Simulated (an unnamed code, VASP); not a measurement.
# Cross-check of Zr3N4 (Pnma) between VASP and the unnamed code, part 2 of 3

One calculation is typed for both programs; each brings its own data sets. How far apart do they land? Of the first pair: The structure shown is the start of the unnamed-code relaxation below; VASP solves that cell, so the two are compared at the walk's first step.

VASP 6.6.1 and the unnamed code.

So far: The structure; the unnamed code: relaxation, PBEsol.

## Step 3: VASP: single point, PBEsol, start cell, pair 1

Level of this step: PBEsol; plane waves and PAW (Zr_sv, N) (VASP).

The same cell, functional, mesh and smearing now go to VASP, with its own data sets.

Lines of VASP's logs that name or quote its potential files are left out.

Input file INCAR:

```
SYSTEM = Zr3N4
PREC = Accurate
ENCUT = 520
EDIFF = 1E-06
NELM = 120
ISMEAR = -1
SIGMA = 0.01
LREAL = .FALSE.
ALGO = Normal
GGA = PS
NBANDS = 132
LASPH = .TRUE.
LORBIT = 11
LWAVE = .FALSE.
LCHARG = .FALSE.
ISIF = 2
GGA_COMPAT = .FALSE.
EFERMI = MIDGAP
KPAR = 4
```

Input file POSCAR:

```
Zr3N4
1.0
    9.8018120000      0.0000000000      0.0000000000
    0.0000000000      3.2836220000      0.0000000000
    0.0000000000      0.0000000000     10.8241340000
Zr N
12 16
Direct
    0.7308911862      0.2499998477      0.6473259662
    0.2691088138      0.7499998477      0.3526740338
    0.2308911862      0.2499998477      0.8526740338
    0.7691088138      0.7499998477      0.1473259662
    0.6067055765      0.2499998477      0.9063706159
    0.3932944235      0.7499998477      0.0936293841
    0.1067055765      0.2499998477      0.5936293841
    0.8932944235      0.7499998477      0.4063706159
    0.5690176469      0.2499998477      0.3753023568
    0.4309823531      0.7499998477      0.6246976432
    0.0690176469      0.2499998477      0.1246976432
    0.9309823531      0.7499998477      0.8753023568
    0.3969679280      0.2499998477      0.9721841951
    0.6030320720      0.7499998477      0.0278158049
    0.8969679280      0.2499998477      0.5278158049
    0.1030320720      0.7499998477      0.4721841951
    0.0054556239      0.2499998477      0.7743616256
    0.9945443761      0.7499998477      0.2256383744
    0.5054556239      0.2499998477      0.7256383744
    0.4945443761      0.7499998477      0.2743616256
    0.8570769364      0.2499998477      0.0185775601
    0.1429230636      0.7499998477      0.9814224399
    0.3570769364      0.2499998477      0.4814224399
    0.6429230636      0.7499998477      0.5185775601
    0.7371361540      0.7499998477      0.7852308554
    0.2628638460      0.2499998477      0.2147691446
    0.2371361540      0.7499998477      0.7147691446
    0.7628638460      0.2499998477      0.2852308554
```

Input file KPOINTS:

```
Automatic mesh
0
Gamma
3 8 3
0 0 0
```

PAW data sets: Zr_sv and N (PBE family, release 64).

Started as:

```bash
$ mpirun -np 4 vasp_std
```

Numbers of over 12 decimals in the logs are rounded to 6 here.

The program printed:

```text
[banner, memory and clock lines left out]
running    4 mpi-ranks, on    1 nodes
 distrk:  each k-point on    1 cores,    4 groups
 distr:  one band on    1 cores,    1 groups

 POSCAR found type information on POSCAR ZrN
 POSCAR found :  2 types and      28 ions
|                                                                             |
|               ----> ADVICE to this user running VASP <----                  |
|                                                                             |
|     You have a (more or less) 'large supercell' and for larger cells it     |
|     might be more efficient to use real-space projection operators.         |
|     Therefore, try LREAL= Auto in the INCAR file.                           |
|     Mind: For very accurate calculation, you might also keep the            |
|     reciprocal projection scheme (i.e. LREAL=.FALSE.).                      |
|                                                                             |

|                                                                             |
|               ----> ADVICE to this user running VASP <----                  |
|                                                                             |
|     You enforced a specific xc type in the INCAR file but a different       |
|     [... a line on the potential file left out ...]
|     I HOPE YOU KNOW WHAT YOU ARE DOING!                                     |
|                                                                             |

 LDA part: xc-table for (Slater+PW92), standard interpolation
 POSCAR, INCAR and KPOINTS ok, starting setup
 FFT: planning ... GRIDC
 FFT: planning ... GRID_SOFT
 FFT: planning ... GRID
 WAVECAR not read
 entering main loop
       N       E                     dE             d eps       ncg     rms          rms(c)
DAV:   1     0.232755431432E+04    0.23276E+04   -0.12080E+05  5280   0.173E+03
DAV:   2    -0.828039718642E+02   -0.24104E+04   -0.23216E+04  6088   0.505E+02
DAV:   3    -0.334698444016E+03   -0.25189E+03   -0.24983E+03  7552   0.139E+02
DAV:   4    -0.351821792219E+03   -0.17123E+02   -0.17103E+02  8008   0.321E+01
DAV:   5    -0.353204330259E+03   -0.13825E+01   -0.13824E+01  7568   0.712E+00    0.841E+01
DAV:   6    -0.294395353075E+03    0.58809E+02   -0.38532E+02  5976   0.465E+01    0.348E+01
DAV:   7    -0.293897306736E+03    0.49805E+00   -0.33485E+01  6768   0.137E+01    0.197E+01
DAV:   8    -0.293801993213E+03    0.95314E-01   -0.32688E+00  7232   0.497E+00    0.258E+00
DAV:   9    -0.293787219980E+03    0.14773E-01   -0.51862E-01  7288   0.218E+00    0.155E+00
DAV:  10    -0.293787166732E+03    0.53249E-04   -0.61813E-02  6448   0.919E-01    0.650E-01
DAV:  11    -0.293787671938E+03   -0.50521E-03   -0.24953E-02  7080   0.450E-01    0.199E-01
DAV:  12    -0.293787540530E+03    0.13141E-03   -0.23021E-03  6976   0.151E-01    0.784E-02
DAV:  13    -0.293787501728E+03    0.38802E-04   -0.29837E-04  6312   0.555E-02    0.253E-02
DAV:  14    -0.293787501611E+03    0.11681E-06   -0.31519E-05  7096   0.175E-02    0.688E-03
DAV:  15    -0.293787502080E+03   -0.46831E-06   -0.28289E-06  4440   0.502E-03
   1 F= -.29378750E+03 E0= -.29378750E+03  d E =0.000000E+00
```

From OUTCAR (step 3):

```text
ion  position               nearest neighbor table
   1  0.731  0.250  0.647-  15 2.08  25 2.22  25 2.22  24 2.32  24 2.32  19 2.37   5 3.06   9 3.34
                            10 3.38  10 3.38   8 3.47   8 3.47  12 3.55  12 3.55   7 3.73
   2  0.269  0.750  0.353-  16 2.08  26 2.22  26 2.22  23 2.32  23 2.32  20 2.37   6 3.06  10 3.34
                             9 3.38   9 3.38   7 3.47   7 3.47  11 3.55  11 3.55   8 3.73
   3  0.231  0.250  0.853-  13 2.08  27 2.22  27 2.22  22 2.32  22 2.32  17 2.37   7 3.06  11 3.34
                            12 3.38  12 3.38   6 3.47   6 3.47  10 3.55  10 3.55   5 3.73
   4  0.769  0.750  0.147-  14 2.08  28 2.22  28 2.22  21 2.32  21 2.32  18 2.37   8 3.06  12 3.34
                            11 3.38  11 3.38   5 3.47   5 3.47   9 3.55   9 3.55   6 3.73
   5  0.607  0.250  0.906-  14 2.10  14 2.10  13 2.18  19 2.19  25 2.46  25 2.46  21 2.74   1 3.06
                             6 3.34   6 3.34   4 3.47   4 3.47  12 3.59  12 3.59   3 3.73  10 3.87
   6  0.393  0.750  0.094-  13 2.10  13 2.10  14 2.18  20 2.19  26 2.46  26 2.46  22 2.74   2 3.06
                             5 3.34   5 3.34   3 3.47   3 3.47  11 3.59  11 3.59   4 3.73   9 3.87
   7  0.107  0.250  0.594-  16 2.10  16 2.10  15 2.18  17 2.19  27 2.46  27 2.46  23 2.74   3 3.06
                             8 3.34   8 3.34   2 3.47   2 3.47  10 3.59  10 3.59   1 3.73  12 3.87
   8  0.893  0.750  0.406-  15 2.10  15 2.10  16 2.18  18 2.19  28 2.46  28 2.46  24 2.74   4 3.06
                             7 3.34   7 3.34   1 3.47   1 3.47   9 3.59   9 3.59   2 3.73  11 3.87
   9  0.569  0.250  0.375-  20 2.10  20 2.10  28 2.14  24 2.37  24 2.37  23 2.37   1 3.34   2 3.38
                             2 3.38  10 3.44  10 3.44   4 3.55   4 3.55   8 3.59   8 3.59   6 3.87
  10  0.431  0.750  0.625-  19 2.10  19 2.10  27 2.14  23 2.37  23 2.37  24 2.37   2 3.34   1 3.38
                             1 3.38   9 3.44   9 3.44   3 3.55   3 3.55   7 3.59   7 3.59   5 3.87
  11  0.069  0.250  0.125-  18 2.10  18 2.10  26 2.14  22 2.37  22 2.37  21 2.37   3 3.34   4 3.38
                             4 3.38  12 3.44  12 3.44   2 3.55   2 3.55   6 3.59   6 3.59   8 3.87
  12  0.931  0.750  0.875-  17 2.10  17 2.10  25 2.14  21 2.37  21 2.37  22 2.37   4 3.34   3 3.38
                             3 3.38  11 3.44  11 3.44   1 3.55   1 3.55   5 3.59   5 3.59   7 3.87
  13  0.397  0.250  0.972-   3 2.08   6 2.10   6 2.10   5 2.18
  14  0.603  0.750  0.028-   4 2.08   5 2.10   5 2.10   6 2.18
  15  0.897  0.250  0.528-   1 2.08   8 2.10   8 2.10   7 2.18
  16  0.103  0.750  0.472-   2 2.08   7 2.10   7 2.10   8 2.18
  17  0.005  0.250  0.774-  12 2.10  12 2.10   7 2.19   3 2.37
  18  0.995  0.750  0.226-  11 2.10  11 2.10   8 2.19   4 2.37
  19  0.505  0.250  0.726-  10 2.10  10 2.10   5 2.19   1 2.37
  20  0.495  0.750  0.274-   9 2.10   9 2.10   6 2.19   2 2.37
  21  0.857  0.250  0.019-   4 2.32   4 2.32  12 2.37  12 2.37  11 2.37   5 2.74
  22  0.143  0.750  0.981-   3 2.32   3 2.32  11 2.37  11 2.37  12 2.37   6 2.74
  23  0.357  0.250  0.481-   2 2.32   2 2.32  10 2.37  10 2.37   9 2.37   7 2.74
  24  0.643  0.750  0.519-   1 2.32   1 2.32   9 2.37   9 2.37  10 2.37   8 2.74
  25  0.737  0.750  0.785-  12 2.14   1 2.22   1 2.22   5 2.46   5 2.46
  26  0.263  0.250  0.215-  11 2.14   2 2.22   2 2.22   6 2.46   6 2.46
  27  0.237  0.750  0.715-  10 2.14   3 2.22   3 2.22   7 2.46   7 2.46
  28  0.763  0.250  0.285-   9 2.14   4 2.22   4 2.22   8 2.46   8 2.46

  LATTYP: Found a simple orthorhombic cell.
 ALAT       =     3.2836220000
 B/A-ratio  =     2.9850610088
 C/A-ratio  =     3.2964007428

 Subroutine GETGRP returns: Found  8 space group operations
 (whereof  2 operations were pure point group operations)

The static configuration has the point symmetry S_2 .
 The point group associated with its full space group is D_2h.

 Found     20 irreducible k-points:

   k-points           NKPTS =     20   k-points in BZ     NKDIM =     20   number of bands    NBANDS=    132

   dimension x,y,z NGX =    80 NGY =   24 NGZ =   84
   dimension x,y,z NGXF=   160 NGYF=   48 NGZF=  168

   ENCUT  =  520.0 eV  38.22 Ry    6.18 a.u.  18.22  6.11 20.13*2*pi/ulx,y,z

   NELECT =     224.0000    total number of electrons

 k-points in reciprocal lattice and weights: Automatic mesh
   0.00000000  0.00000000  0.00000000       0.014
   0.33333333  0.00000000  0.00000000       0.028
   0.00000000  0.12500000  0.00000000       0.028
   0.33333333  0.12500000  0.00000000       0.056
   0.00000000  0.25000000  0.00000000       0.028
   0.33333333  0.25000000  0.00000000       0.056
   0.00000000  0.37500000  0.00000000       0.028
   0.33333333  0.37500000  0.00000000       0.056
   0.00000000  0.50000000  0.00000000       0.014
[...]
0.00000000  0.50000000  0.33333333       0.028
   0.33333333  0.50000000  0.33333333       0.056

 average (electrostatic) potential at core
       1 -74.5611       2 -74.5611       3 -74.5611       4 -74.5611       5 -74.3705
       6 -74.3705       7 -74.3705       8 -74.3705       9 -74.2353      10 -74.2352
      11 -74.2352      12 -74.2353      13 -58.8073      14 -58.8073      15 -58.8073
      16 -58.8073      17 -58.6457      18 -58.6457      19 -58.6457      20 -58.6457
      21 -59.0207      22 -59.0207      23 -59.0207      24 -59.0207      25 -58.7924
      26 -58.7924      27 -58.7924      28 -58.7924

 E-fermi :   9.0242

 k-point     1 :       0.0000    0.0000    0.0000
  band No.  band energies     occupation
    ...
    108       7.8773      2.00000
    109       7.9791      2.00000
    110       8.0575      2.00000
    111       8.1777      2.00000
    112       8.5028      2.00000
    113       9.5804      0.00000
    114       9.7130      0.00000
    115       9.7485      0.00000
    116      10.2202      0.00000
    117      10.4804      0.00000
    ...

 k-point     2 :       0.3333    0.0000    0.0000
  band No.  band energies     occupation
    ...
    108       7.8826      2.00000
    109       7.9060      2.00000
    110       7.9067      2.00000
    111       7.9641      2.00000
    112       8.1530      2.00000
    113       9.5456      0.00000
    114       9.6426      0.00000
    115      10.0263      0.00000
    116      10.3474      0.00000
    117      10.5284      0.00000
    ...

 k-point     3 :       0.0000    0.1250    0.0000
  band No.  band energies     occupation
    ...
    108       7.7202      2.00000
    109       7.7903      2.00000
    110       7.9517      2.00000
    111       8.0239      2.00000
    112       8.2946      2.00000
    113       9.9033      0.00000
    114       9.9968      0.00000
    115      10.0787      0.00000
    116      10.4694      0.00000
    117      10.8761      0.00000
    ...

  Total       -9.8057103     -9.9600496     -9.6392435      0.0000000      0.0000000      0.0000000
  in kB      -45.0958890    -45.8056869    -44.3303182      0.0000000      0.0000000      0.0000000
  external PRESSURE =     -45.0772980 kB  Pullay stress =       0.0000000 kB

  energy-cutoff  :      520.00
  volume of cell :      348.38
      direct lattice vectors                 reciprocal lattice vectors
     9.801812000  0.000000000  0.000000000     0.102021953  0.000000000  0.000000000
     0.000000000  3.283622000  0.000000000     0.000000000  0.304541753  0.000000000
     0.000000000  0.000000000 10.824134000     0.000000000  0.000000000  0.092386144

 POSITION                                       TOTAL-FORCE (eV/Angst)
 -----------------------------------------------------------------------------------
      7.16406      0.82090      7.00674        -0.069430      0.000000     -0.006678
      2.63775      2.46272      3.81739         0.069430      0.000000      0.006678
      2.26315      0.82090      9.22946        -0.069430      0.000000      0.006678
      7.53866      2.46272      1.59468         0.069430      0.000000     -0.006678
      5.94681      0.82090      9.81068         0.060446      0.000000      0.019925
      3.85500      2.46272      1.01346        -0.060446      0.000000     -0.019925
      1.04591      0.82090      6.42552         0.060446      0.000000     -0.019925
      8.75590      2.46272      4.39861        -0.060446      0.000000      0.019925
      5.57740      0.82090      4.06232         0.018430      0.000000      0.088619
      4.22441      2.46272      6.76181        -0.018430      0.000000     -0.088619
      0.67650      0.82090      1.34974         0.018430      0.000000     -0.088619
      9.12531      2.46272      9.47439        -0.018430      0.000000      0.088619
      3.89101      0.82090     10.52305         0.062372      0.000000      0.030026
      5.91081      2.46272      0.30108        -0.062372      0.000000     -0.030026
      8.79191      0.82090      5.71315         0.062372      0.000000     -0.030026
      1.00990      2.46272      5.11099        -0.062372      0.000000      0.030026
      0.05347      0.82090      8.38179         0.043130      0.000000     -0.013387
      9.74834      2.46272      2.44234        -0.043130      0.000000      0.013387
      4.95438      0.82090      7.85441         0.043130      0.000000      0.013387
      4.84743      2.46272      2.96973        -0.043130      0.000000     -0.013387
      8.40091      0.82090      0.20109        -0.022611      0.000000     -0.011360
      1.40090      2.46272     10.62305         0.022611      0.000000      0.011360
      3.50000      0.82090      5.21098        -0.022611      0.000000      0.011360
      6.30181      2.46272      5.61315         0.022611      0.000000     -0.011360
      7.22527      2.46272      8.49944        -0.054993      0.000000     -0.010292
      2.57654      0.82090      2.32469         0.054993      0.000000      0.010292
      2.32436      2.46272      7.73676        -0.054993      0.000000      0.010292
      7.47745      0.82090      3.08738         0.054993      0.000000     -0.010292
 -----------------------------------------------------------------------------------
    total drift:                                0.000138      0.000751      0.002379

  FREE ENERGIE OF THE ION-ELECTRON SYSTEM (eV)
  ---------------------------------------------------
  free  energy   TOTEN  =      -293.7875020796 eV

  energy  without entropy=     -293.7875020796  energy(sigma->0) =     -293.78750208

 total charge
# of ion       s       p       d       tot
------------------------------------------
    1        2.183   6.043   1.522   9.748
    2        2.183   6.043   1.522   9.748
    3        2.183   6.043   1.522   9.748
    4        2.183   6.043   1.522   9.748
    5        2.186   6.037   1.581   9.803
    6        2.186   6.037   1.581   9.803
    7        2.186   6.037   1.581   9.803
    8        2.186   6.037   1.581   9.803
    9        2.198   6.054   1.541   9.793
   10        2.198   6.054   1.541   9.793
   11        2.198   6.054   1.541   9.793
   12        2.198   6.054   1.541   9.793
   13        1.259   2.530   0.000   3.789
   14        1.259   2.530   0.000   3.789
   15        1.259   2.530   0.000   3.789
   16        1.259   2.530   0.000   3.789
   17        1.254   2.476   0.000   3.730
   18        1.254   2.476   0.000   3.730
   19        1.254   2.476   0.000   3.730
   20        1.254   2.476   0.000   3.730
   21        1.236   2.411   0.000   3.647
   22        1.236   2.411   0.000   3.647
   23        1.236   2.411   0.000   3.647
   24        1.236   2.411   0.000   3.647
   25        1.243   2.462   0.000   3.705
   26        1.243   2.462   0.000   3.705
   27        1.243   2.462   0.000   3.705
   28        1.243   2.462   0.000   3.705
--------------------------------------------------
tot         46.238 112.053  18.573 176.864

[... 3 further parts left out ...]
```

The run ends at a pressure of -4.51 GPa, with forces up to 0.091 eV/Å.

## Step 4: Comparison

Known differences besides the potentials themselves: the cutoff is 420 eV in the unnamed code and 520 eV in VASP; the unnamed code makes its cores anew for this functional, VASP keeps those of its PBE data sets. Total energies have different zeros and are not compared.

Forces on 10 of the 28 atoms, those with the largest forces and the largest differences (eV/Å; atoms numbered as in POSCAR):

```csv
atom,"unnamed code x, y, z","VASP x, y, z"
Zr1,"-0.068, 0.000, -0.013","-0.069, 0.000, -0.007"
Zr2,"0.068, 0.000, 0.013","0.069, 0.000, 0.007"
Zr3,"-0.068, 0.000, 0.013","-0.069, 0.000, 0.007"
Zr6,"-0.044, 0.000, -0.039","-0.060, 0.000, -0.020"
Zr7,"0.044, 0.000, -0.039","0.060, 0.000, -0.020"
Zr8,"-0.044, 0.000, 0.039","-0.060, 0.000, 0.020"
Zr9,"0.014, 0.000, 0.072","0.018, 0.000, 0.089"
Zr10,"-0.014, 0.000, -0.072","-0.018, 0.000, -0.089"
Zr11,"0.014, 0.000, -0.072","0.018, 0.000, -0.089"
Zr12,"-0.014, 0.000, 0.072","-0.018, 0.000, 0.089"
```

The forces differ by 8.4 meV/Å r.m.s., which is 23.1 % of the r.m.s. force of 0.036 eV/Å (both taken over all components).

## Step 5: unnamed code: relaxation, PBEsol

This run makes the geometry at which the two programs are then compared. The cell compared in this pair holds 339.78 Å³, against 348.38 Å³ for the pair before.

The structure compared here is the end of the unnamed-code relaxation.

This is the run of step 2 again, met here at its other cell.

(Continued in part 3 of 3.)

[Lines on the potential files, build, host, timing and source positions are cut from VASP's logs without a mark.]

[Logs are printed without paths, hosts, clocks, repeated set-up lines and the standing remarks that a program may print on its own settings, such as how far it seeks lower states.]

[Hosts, paths, dates, database ids (printed as entryN), source tags and the programs' standing remarks are cut or masked in the printed files.]

[VASP runs that did not converge can be left out without a line of their own.]
